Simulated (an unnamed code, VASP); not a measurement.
# Cross-check of Ta2Se between VASP and the unnamed code, part 2 of 2

Aim: how closely do two programs agree when they are given the same cell, functional and k mesh? The cell is taken from a series of runs on this material, whose earlier steps may have relaxed, scaled, displaced or heated it; both programs get it as it stands.

VASP 6.6.1 and the unnamed code.

So far: The starting structure; VASP: relaxation of cell and atoms, PBE with D4.

### Step 3. The unnamed code: relaxation of cell and atoms, PBE with D4

Level of this step: the unnamed code beside VASP: Kohn-Sham DFT, plane waves, PBE with D4 (unnamed code).

The unnamed code runs on its default PAW (the set named soft_2) files.

The same cell, functional, mesh and smearing now go to the unnamed code, which takes its cutoff from its data sets.

Contents of input.yaml:

```yaml
crystal:
  lattice:
    - [3.375, 0.0, 0.0]
    - [0.0, 3.375, 0.0]
    - [0.0, 0.0, 9.832]
  atoms:
    - { symbol: Ta, position: [0.5, 0.0, 0.7553] }
    - { symbol: Ta, position: [0.0, 0.5, 0.2447] }
    - { symbol: Ta, position: [0.5, 0.0, 0.0776] }
    - { symbol: Ta, position: [0.0, 0.5, 0.9224] }
    - { symbol: Se, position: [0.5, 0.0, 0.3665] }
    - { symbol: Se, position: [0.0, 0.5, 0.6335] }
kpoints:
  mp_grid: { grid: [10, 10, 4] }
hamiltonian:
  xc: pbe
  dispersion: d4
scf:
  occupations: { method: gaussian, width: 0.1 }
output:
  forces: true
  stress: true
  eigenvalues: true
relax:
  adjacent_minimum: "off"
  f_tol: 0.005
  max_steps: 60
  cell: { stress_tol: 0.03 }
```

The run is started by

```sh
$ dft run input.yaml --threads 8 --pin off --max-ram 16384MiB --backend cpu --events-out ev --progress --plain --runs-dir out
```

Numbers of over 12 decimals in the logs are rounded to 6 here.

Output:

```text
Engine: dft, aarch64-unknown-linux-gnu
Pseudopotentials: kind: paw
Pseudopotential: Ta, paw, valence charge 13, recommended cutoff 420 eV (normal), Ta.paw
Pseudopotential: Se, paw, valence charge 16, recommended cutoff 420 eV (normal), Se.paw
Functional definition: PBE
  parameter kappa = 0.804
  parameter beta = 0.066725
  exchange = pbe_x(kappa = kappa, mu = beta*pi^2/3)
  correlation = pbe_c(beta = beta)
Crystal: 6 atoms, lattice volume = 111.993 Å³
Basis set: ecut = 420 eV, 2201 PW (Γ), exchange–correlation on 48×48×144 points (8 copies of the dense FFT grid, shifted against one another)
Bands: 51, of which v1, the nominal top of the filled ones, is band 42 counted from 1 (41 counted from 0)
Symmetry: 16 space group operations
Space group: P4/nmm (ITA 129), of the structure as read, at distance tolerance 4.8e-5 Å
k-points: 63 of 400
Non-local potential: Ta, projectors of the file, l = 0: 3, l = 1: 2, l = 2: 2, l = 3: 1
Non-local potential: Se, projectors of the file, l = 0: 2, l = 1: 2, l = 2: 3, l = 3: 1
PAW form: soft (Blöchl's): semilocal exchange-correlation on the pseudo side does not see the compensation charge
PAW one-centre angular grid: Ta, 590 points (default); XC on 64 Gauss nodes
PAW one-centre angular grid: Se, 590 points (default); XC on 64 Gauss nodes
Initial density: superposition of atomic densities (neutral atoms: chi_scale 0, normalization atom), corrected by the library's trained network
Initial wavefunctions: pseudopotential atomic-orbital guess
Functional: x = pbe(κ = 0.804, μ = 0.219515), c = pbe(β = 0.066725)
SCF iter   1: F=—  HF=-50671.994295 eV  |F-HF|=—  |Δ(HF+E_count)|=         —  Δρ=5.35e-3  dr2=4.54e-2  ethr=1.77e-3  ⟨swp⟩=5.9  Hψ=11949  notcnv=0
preconditioner: auto → Kerker (q_TF=auto, 2.601 Å⁻¹)  [metal: Δε(μ)=0.008 eV  Ē_g=6.843 eV  σ=0.100 eV  W_gap=0.04  n_scr=28 (ndim 8)  ℏωp=19.8 eV  f_vac=0.000  D(μ)=3.76/eV (n_scr^D=26)]
SCF iter   2: F=—  HF=-50671.991334 eV  |F-HF|=—  |Δ(HF+E_count)|=   2.96e-3  Δρ=3.16e-3  dr2=2.11e-2  ethr=5.40e-5  ⟨swp⟩=1.0  Hψ=3718  notcnv=0
SCF iter   3: F=—  HF=-50671.989426 eV  |F-HF|=—  |Δ(HF+E_count)|=   1.91e-3  Δρ=4.35e-4  dr2=1.37e-3  ethr=2.51e-5  ⟨swp⟩=2.1  Hψ=3836  notcnv=0
SCF iter   4: F=—  HF=-50671.989299 eV  |F-HF|=—  |Δ(HF+E_count)|=   1.28e-4  Δρ=1.44e-4  dr2=1.00e-4  ethr=1.63e-6  ⟨swp⟩=2.0  Hψ=3583  notcnv=0
SCF iter   5: F=—  HF=-50671.989291 eV  |F-HF|=—  |Δ(HF+E_count)|=   7.82e-6  Δρ=5.59e-5  dr2=1.22e-5  ethr=1.20e-7  ⟨swp⟩=2.0  Hψ=5363  notcnv=0
SCF iter   6: F=—  HF=-50671.989310 eV  |F-HF|=—  |Δ(HF+E_count)|=   1.91e-5  Δρ=2.67e-5  dr2=3.91e-6  ethr=1.45e-8  ⟨swp⟩=2.0  Hψ=5286  notcnv=0
SCF iter   7: F=—  HF=-50671.989309 eV  |F-HF|=—  |Δ(HF+E_count)|=   1.11e-6  Δρ=1.10e-5  dr2=1.99e-7  ethr=4.65e-9  ⟨swp⟩=2.0  Hψ=5350  notcnv=0
SCF iter   8: F=-50671.989309 eV  HF=-50671.989309 eV  |F-HF|=1.48e-9  |Δ(HF+E_count)|=   5.42e-8  Δρ=3.28e-6  dr2=1.98e-8  ethr=1.19e-10  ⟨swp⟩=9.8  Hψ=12271  notcnv=0
SCF 1 converged in 8 iterations: F = -50671.989309 eV  dr2 = 1.98e-8
  greatest PAW one-centre occupation: 1.000 electrons in one spin orbital (limit 2), on the Se atom at site 5 (counted from 0), in its partial waves of l = 2
relax step   1: F+E_penalty+E_count = -50671.98930887 eV  Δ(F+E_penalty+E_count) = +0.000e0 eV  max|allowed force component| = 1.159e-1 eV/Å  Δτ_max = 0.0000 Å  P = +0.026 GPa  Ω = 111.993 Å³  (8 SCF iters, dr2 threshold 1.00e-7 eV, accepted)
[...]
relax step   5: F+E_penalty+E_count = -50671.99153156 eV  Δ(F+E_penalty+E_count) = -6.487e-6 eV  max|allowed force component| = 2.131e-3 eV/Å  Δτ_max = 0.0014 Å  P = +0.007 GPa  Ω = 111.959 Å³  energy of the carried Pulay correction = +9.112e-6 eV  (7 SCF iters, dr2 threshold 2.57e-9 eV, accepted)
[...]
relax step   6: F+E_penalty+E_count = -50671.99152447 eV  Δ(F+E_penalty+E_count) = +7.092e-6 eV  max|allowed force component| = 2.120e-3 eV/Å  Δτ_max = 0.0000 Å  P = +0.007 GPa  Ω = 111.959 Å³  stress off target by 8.18e-3 GPa  SCF on the basis re-selected at this cell (its energy is not comparable with the rows above)  (8 SCF iters)
basis re-selected at this cell: Δ(F+E_penalty+E_count) = +7.092e-6 eV, ΔP = -0.000 GPa vs the last step (what re-selecting the basis moved, of the pressure what is left beyond the Pulay correction that the steps carried, after the strain that the cell walked since its last selection, with what the two solves' SCF thresholds leave and, on support functions, any second-order correction that the steps lacked; it is no m [...]
SCF converged after 8 iterations
Free energy (F): -50671.991524 eV
Harris-Foulkes:  -50671.991524 eV  (|F-HF|=0.00e0)
Internal energy: -50671.972110 eV  (E = F + TS)
E sigma→0 (E₀):  -50671.981817 eV
Entropy (-TS):   -0.019415 eV (-3.236 meV/atom)
Fermi energy:    16.983843 eV
--- Per-component energies (eV) ---
  E_band       = -1078.393919
  E_kinetic    = 1706.150664
  E_local      = -6665.011674  (includes V_loc(G=0)·N_el)
  E_nonlocal   = -1131.637001
  E_hartree    = 3022.175964
  E_xc         = -1085.125404
  E_vxc        = -1016.525998  (∫ρ·V_xc dr)
  E_paw        = -37410.134286  (= ΣΔE_a)
  E_vpaw       = -15.721168  (= ΣTr[D̂ρ^β])
  E_aug_tail   = -0.000671  (compensation charges beyond the density's cutoff)
  E_ewald      = -9106.203157
  E_disp       = -2.186544  (pairwise vdW)
  E_smearing   = -0.019415  (= −TS)
  E_closure    = -0.000000  (closes the sum)
  Σ components = -50671.991524   (vs F -50671.991524, Δ=0.00e0)
--- Forces (eV/Å), atoms counted from 1 ---
  atom   1  Ta     0.00000000     0.00000000     0.00212043
  atom   2  Ta     0.00000000     0.00000000    -0.00212043
  atom   3  Ta     0.00000000     0.00000000     0.00027881
  atom   4  Ta     0.00000000     0.00000000    -0.00027881
  atom   5  Se    -0.00000000     0.00000000     0.00006435
  atom   6  Se     0.00000000     0.00000000    -0.00006435
  max |Σ_I F_I| component: 2.17e-19 eV/Å
--- Stress (GPa, compression-positive) ---
        0.008184      -0.000000      -0.000000
       -0.000000       0.008184      -0.000000
       -0.000000      -0.000000       0.003784
  P = ⅓ Tr σ = 0.0067 GPa (0.067 kbar)
--- Band table (eV; the first three rows and the last of 63) ---
  k-point 0: bands = [... 38 lower, 15.7610, 16.8317, 17.1700, 17.1700, 17.3562, 17.3562, 17.6696, 18.1756, ... 5 higher]
  k-point 1: bands = [... 38 lower, 15.7833, 16.8326, 17.1692, 17.1692, 17.3472, 17.3472, 17.6671, 17.9900, ... 5 higher]
  k-point 2: bands = [... 38 lower, 15.8058, 16.8336, 17.1684, 17.1684, 17.3384, 17.3384, 17.6647, 17.8138, ... 5 higher]
  k-point 62: bands = [... 38 lower, 15.0982, 15.0982, 16.5945, 16.5945, 17.7219, 17.7219, 19.8057, 19.8057, ... 5 higher]
--- Relaxed structure (5 steps of the walk, 4 accepted, 1 SCFs on fresh bases) ---
  F+E_penalty+E_count = -50671.99152447 eV   max|allowed force component| = 2.120e-3 eV/Å   (the final SCF, on the basis selected at the relaxed cell)
  cell:  # Å, volume = 111.9594 Å³
    - [3.375364, 0, 0.0]
    - [0, 3.375364, 0.0]
    - [0.0, 0.0, 9.826970]
  atoms:
    - { symbol: Ta, position: [0.5, 0, 0.756154] }
    - { symbol: Ta, position: [0, 0.5, 0.243846] }
    - { symbol: Ta, position: [0.5, 0, 0.077112] }
    - { symbol: Ta, position: [0.0, 0.5, 0.922888] }
    - { symbol: Se, position: [0.5, 0, 0.367103] }
    - { symbol: Se, position: [0, 0.5, 0.632897] }
```

Elapsed: 15 s, on 8 threads of Arm Neoverse V2, shared host; peak memory 0.75 GiB.

The column dr2 measures how far the density is from self-consistency, as an energy; F and HF (Harris–Foulkes) agree once it is small.

### Step 4. Differences

Known differences besides the potentials themselves: the data sets hold 84 valence electrons in the unnamed code (on its default PAW (the set named soft_2) files) and 56 in VASP; the cutoff is 420 eV in the unnamed code and 500 eV in VASP; the unnamed code adds a Pulay correction to the stress that steers its cell, VASP none. Total energies have different zeros and are not compared.

The two programs side by side:

```csv
quantity,unnamed code,VASP,difference
volume (Å³),111.96,112.05,-0.08 %
"edge a after relaxation, in the typed setting (Å)",3.375,3.377,-0.04 %
"edge c after relaxation, in the typed setting (Å)",9.827,9.826,+0.01 %
```

### Step 5. Results

```yaml
difference_in_volume_relaxation_of_cell_and_atoms_pbe_with_d4: -0.084 %
```

**Reading.** The difference in volume is -0.084 % (relaxation of cell and atoms, PBE with D4), within the 1.2 % picked in this series as the mark of a large difference, as far as the stopping tolerances let one tell. The data sets hold unlike numbers of valence electrons (84 in the unnamed code and 56 in VASP), so part of the differences may come from the potentials. 2 further pairs of this series are not shown here. How closely two codes agree says nothing of how well the functional describes the real material.

[Lines on the potential files, build, host, timing and source positions are cut from VASP's logs without a mark.]

[Logs are printed without paths, hosts, clocks, repeated set-up lines and the standing remarks that a program may print on its own settings, such as how far it seeks lower states.]

[Hosts, paths, dates, database ids (printed as entryN), source tags and the programs' standing remarks are cut or masked in the printed files.]

[VASP runs that did not converge can be left out without a line of their own.]
